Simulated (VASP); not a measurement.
# SnAs (Fm-3m) in VASP: a series of runs

The runs below take SnAs through relaxation of cell and atoms, single point, with PBEsol.

All numbers are computed with VASP 6.6.1; they aren't measurements. Logs are shortened: lines on timing, memory, paths and dates and some standing lists are left out, and cuts for length are marked.

## (1) The cell of the first run

It takes space group Fm-3m (No. 225, cubic). Conventional cell: a = 5.735 Å, b = 5.735 Å, c = 5.735 Å, α = 90.00°, β = 90.00°, γ = 90.00°. Within 3.8 Å of Sn (site symmetry m-3m) lie 6 As at 2.87 Å. As (site symmetry m-3m) has 6 Sn at 2.87 Å within 3.8 Å.

## (2) Relaxation of cell and atoms, PBEsol

Contents of INCAR:

```
SYSTEM = SnAs
ALGO = Normal ; EDIFF = 1E-7
EDIFFG = -0.003 ; ENCUT = 500
GGA = PS ; GGA_COMPAT = .FALSE.
IBRION = 2 ; ISIF = 3
ISMEAR = 0 ; LASPH = .TRUE.
LCHARG = .FALSE. ; LREAL = .FALSE.
LWAVE = .FALSE. ; NELM = 120
NELMIN = 4 ; NSW = 50
PREC = Accurate ; SIGMA = 0.1
```

Contents of KPOINTS:

```
k-points
0
G
  12 12 12
  0 0 0
```

Contents of POSCAR:

```
SnAs
1.0
    0.0000000000      2.8674088491      2.8674088491
    2.8674088491      0.0000000000      2.8674088491
    2.8674088491      2.8674088491      0.0000000000
Sn As
1 1
Direct
    0.0000000000      0.0000000000      0.0000000000
    0.5000000000      0.5000000000      0.5000000000
```

Potentials or basis: VASP PAW PBE potentials, release 64 (Sn_d, As).

On the command line:

```
$ cat potpaw_PBE.64/Sn_d/POTCAR potpaw_PBE.64/As/POTCAR > POTCAR
$ mpirun -np 1 vasp_std > vasp.out
```

OUTCAR:

```text
SYSTEM = SnAs
   EDIFF = 1E-7
   EDIFFG = -0.003
   ENCUT = 500
   GGA = PS
   IBRION = 2
   ISIF = 3
   ISMEAR = 0
   LASPH = .TRUE.
   LREAL = .FALSE.
   NELM = 120
   NELMIN = 4
   NSW = 50
   PREC = Accurate

 ion  position               nearest neighbor table
   1  0.000  0.000  0.000-   2 2.87   2 2.87   2 2.87   2 2.87   2 2.87   2 2.87
   2  0.500  0.500  0.500-   1 2.87   1 2.87   1 2.87   1 2.87   1 2.87   1 2.87

  LATTYP: Found a face centered cubic cell.
 ALAT       =     5.7348176982

  Lattice vectors:

 A1 = (   0.0000000000,   2.8674088491,   2.8674088491)
 A2 = (   2.8674088491,   0.0000000000,   2.8674088491)
 A3 = (   2.8674088491,   2.8674088491,   0.0000000000)

Analysis of symmetry for initial positions (statically):
=====================================================================
 Subroutine PRICEL returns:
 Original cell was already a primitive cell.

 Routine SETGRP: Setting up the symmetry group for a
 face centered cubic supercell.

 Subroutine GETGRP returns: Found 48 space group operations
 (whereof 48 operations were pure point group operations)
 out of a pool of 48 trial point group operations.

The static configuration has the point symmetry O_h .

Analysis of symmetry for dynamics (positions and initial velocities):
=====================================================================
 Subroutine PRICEL returns:
 Original cell was already a primitive cell.

 Routine SETGRP: Setting up the symmetry group for a
 face centered cubic supercell.

 Subroutine GETGRP returns: Found 48 space group operations
 (whereof 48 operations were pure point group operations)
 out of a pool of 48 trial point group operations.

The dynamic configuration has the point symmetry O_h .

 Subroutine INISYM returns: Found 48 space group operations
 (whereof 48 operations are pure point group operations),
 and found     1 'primitive' translations

----------------------------------------------------------------------------------------

                                     Primitive cell

  volume of cell :      47.1519

  direct lattice vectors                    reciprocal lattice vectors
     0.000000000  2.867408849  2.867408849    -0.174373459  0.174373459  0.174373459
     2.867408849  0.000000000  2.867408849     0.174373459 -0.174373459  0.174373459
     2.867408849  2.867408849  0.000000000     0.174373459  0.174373459 -0.174373459

  length of vectors
     4.055128483  4.055128483  4.055128483     0.302023691  0.302023691  0.302023691

  position of ions in fractional coordinates (direct lattice)
     0.000000000  0.000000000  0.000000000
     0.500000000  0.500000000  0.500000000
[... 102 lines left out ...]
   GGA     = PS    functional components
   LHFCALC =     F    Hartree Fock is set to
   AEXX    =    0.0000 exact exchange contribution
   IVDW    =     0    specifies the selected vdW correction
   LEPSILON=     F    determine dielectric tensor
   LRPA    =     F    only Hartree local field effects (RPA)
 conjugate gradient relaxation of ions
 non-spin polarized calculation
 Gauss-broadening in eV      SIGMA  =   0.10
  energy-cutoff  :      500.00
  volume of cell :       47.15
 maximum number of plane-waves:      1243
 NGX is ok and might be reduce to    30
   NGX = 15   NGY = 15   NGZ = 15

--------------------------------------- Ionic step        1  -------------------------------------------

 number of electron      18.9999989 magnetization

 Free energy of the ion-electron system (eV)
  ---------------------------------------------------
  ext. energy  EPLUGINS =         0.00000000
  ---------------------------------------------------
  free energy    TOTEN  =        -9.55055034 eV

  energy without entropy =       -9.54856027  energy(sigma->0) =       -9.54955531

------------------------ aborting loop because EDIFF is reached ----------------------------------------

  FORCE on cell =-STRESS in cart. coord.  units (eV):
  Direction    XX          YY          ZZ          XY          YZ          ZX
  --------------------------------------------------------------------------------------
  -------------------------------------------------------------------------------------
  Total       -0.2255959     -0.2255959     -0.2255959      0.0000000     -0.0000000      0.0000000
  in kB       -7.6655426     -7.6655426     -7.6655426      0.0000000     -0.0000000      0.0000000
  external PRESSURE =      -7.6655426 kB  Pullay stress =       0.0000000 kB
[... 59 lines left out ...]
--------------------------------------- Ionic step        3  -------------------------------------------

 number of electron      18.9999990 magnetization

 Free energy of the ion-electron system (eV)
  ---------------------------------------------------
  ext. energy  EPLUGINS =         0.00000000
  ---------------------------------------------------
  free energy    TOTEN  =        -9.55172167 eV

  energy without entropy =       -9.54979163  energy(sigma->0) =       -9.55075665

 E-fermi :   7.0038     XC(G=0): -10.4844

 val. band max:        6.9654796550   @ k =  -0.4167   0.2500   0.0833
 cond. band min:       7.0996395759   @ k =   0.2500   0.1667   0.0000
 fundamental gap:      0.1341599208
 Fermi energy:         7.0038227427

 k-point     1 :       0.0000    0.0000    0.0000
  band No.  band energies     occupation
      1     -14.4917      2.00000
      2     -14.4917      2.00000
      3     -14.4804      2.00000
      4     -14.4804      2.00000
      5     -14.4804      2.00000
      6      -6.2560      2.00000
      7       4.3210      2.00000
      8       5.8766      2.00000
      9       5.8766      2.00000
     10       5.8766      2.00000
     11      12.4534      0.00000
     12      12.4534      0.00000
     13      12.4534      0.00000
[... 354 lines left out ...]
  band No.  band energies     occupation
      1     -14.5121      2.00000
      2     -14.5013      2.00000
      3     -14.4735      2.00000
      4     -14.4613      2.00000
      5     -14.4569      2.00000
      6      -3.9699      2.00000
      7      -1.2184      2.00000
      8       3.9168      2.00000
      9       5.5654      2.00000
     10       6.7727      1.99892
     11       9.4911      0.00000
     12       9.8147      0.00000
     13      12.2611      0.00000

 [... further k-points ...]

------------------------ aborting loop because EDIFF is reached ----------------------------------------

  FORCE on cell =-STRESS in cart. coord.  units (eV):
  Direction    XX          YY          ZZ          XY          YZ          ZX
  --------------------------------------------------------------------------------------
  -------------------------------------------------------------------------------------
  Total       -0.0001315     -0.0001315     -0.0001315      0.0000000      0.0000000      0.0000000
  in kB       -0.0045162     -0.0045162     -0.0045162      0.0000000      0.0000000      0.0000000
  external PRESSURE =      -0.0045162 kB  Pullay stress =       0.0000000 kB
[... 17 lines left out ...]
  FREE ENERGIE OF THE ION-ELECTRON SYSTEM (eV)
  ---------------------------------------------------
  free  energy   TOTEN  =        -9.5517216708 eV

  energy  without entropy=       -9.5497916284  energy(sigma->0) =       -9.55075665

 reached required accuracy - stopping structural energy minimisation
```

OSZICAR:

```text
N       E                     dE             d eps       ncg     rms          rms(c)
DAV:   1     0.113583514809E+03    0.11358E+03   -0.91858E+03  1887   0.176E+03
DAV:   2    -0.367688540799E+00   -0.11395E+03   -0.11140E+03  1977   0.379E+02
DAV:   3    -0.944142494856E+01   -0.90737E+01   -0.88433E+01  2377   0.967E+01
[... 24 lines left out ...]
DAV:   4    -0.955173647621E+01    0.30578E-04   -0.11740E-04  2077   0.142E-01    0.124E-02
DAV:   5    -0.955172252745E+01    0.13949E-04   -0.89379E-06  2848   0.322E-02    0.342E-03
DAV:   6    -0.955172170950E+01    0.81795E-06   -0.17289E-06  2332   0.259E-02    0.127E-03
DAV:   7    -0.955172158216E+01    0.12734E-06   -0.88415E-08  1116   0.360E-03    0.394E-04
DAV:   8    -0.955172167079E+01   -0.88627E-07   -0.17920E-08   966   0.193E-03
   3 F= -.95517217E+01 E0= -.95507566E+01  d E =-.117133E-02
```

CONTCAR:

```text
SnAs
   1.00000000000000
    -0.0000000000000000    2.8574451795087832    2.8574451795087832
     2.8574451795087832   -0.0000000000000000    2.8574451795087832
     2.8574451795087832    2.8574451795087832    0.0000000000000000
  Sn              As
     1     1
Direct
     0.0000000000000000    0.0000000000000000    0.0000000000000000
     0.5000000000000000    0.5000000000000000    0.5000000000000000

  0.00000000E+00  0.00000000E+00  0.00000000E+00
  0.00000000E+00  0.00000000E+00  0.00000000E+00
```

It took 77 s on 1 thread of Intel Xeon (Emerald Rapids), shared host; peak memory 0.2 GiB.

What came out:

- Free energy: -9.5517 eV
- Relaxed volume: 23.33 Å³/atom
- Relaxed cell: a = 4.041 Å, b = 4.041 Å, c = 4.041 Å, α = 60.00°, β = 60.00°, γ = 60.00°
- Space group after relaxing (to 0.1 Å): Fm-3m (No. 225)
- Energy gained by relaxing: 0.6 meV/atom
- Ionic steps: 3
- Pressure after relaxing: 0.0 GPa
- Band gap on the k mesh: zero (an odd number of electrons rules out a gap without spin polarisation)

Step by step:
| step | energy change (eV) | largest force (eV/Å) | pressure (GPa) | volume (Å³) |
| --- | --- | --- | --- | --- |
| 1 | 0.0000 | 0.0000 | -0.77 | 47.15 |
| 2 | -0.0008 | 0.0000 | 0.41 | 46.39 |
| 3 | -0.0012 | 0.0000 | 0.00 | 46.66 |

Final structure:
```
Sn As
1.0
     0.00000    2.85745    2.85745
     2.85745    0.00000    2.85745
     2.85745    2.85745    0.00000
Sn As
1 1
Direct
  0.00000 0.00000 0.00000
  0.50000 0.50000 0.50000
```

Caveat: the PAW data sets were made with another functional, which shifts forces and pressure a little; spin-orbit coupling is left out, which moves the levels of the heavy elements; an odd number of electrons without spin polarisation forces a metal; a magnetic or distorted state may lie lower.

(Part 1 of 2 ends here.)

The gap in the log of VASP goes by the Fermi energy; the results here count the filled bands.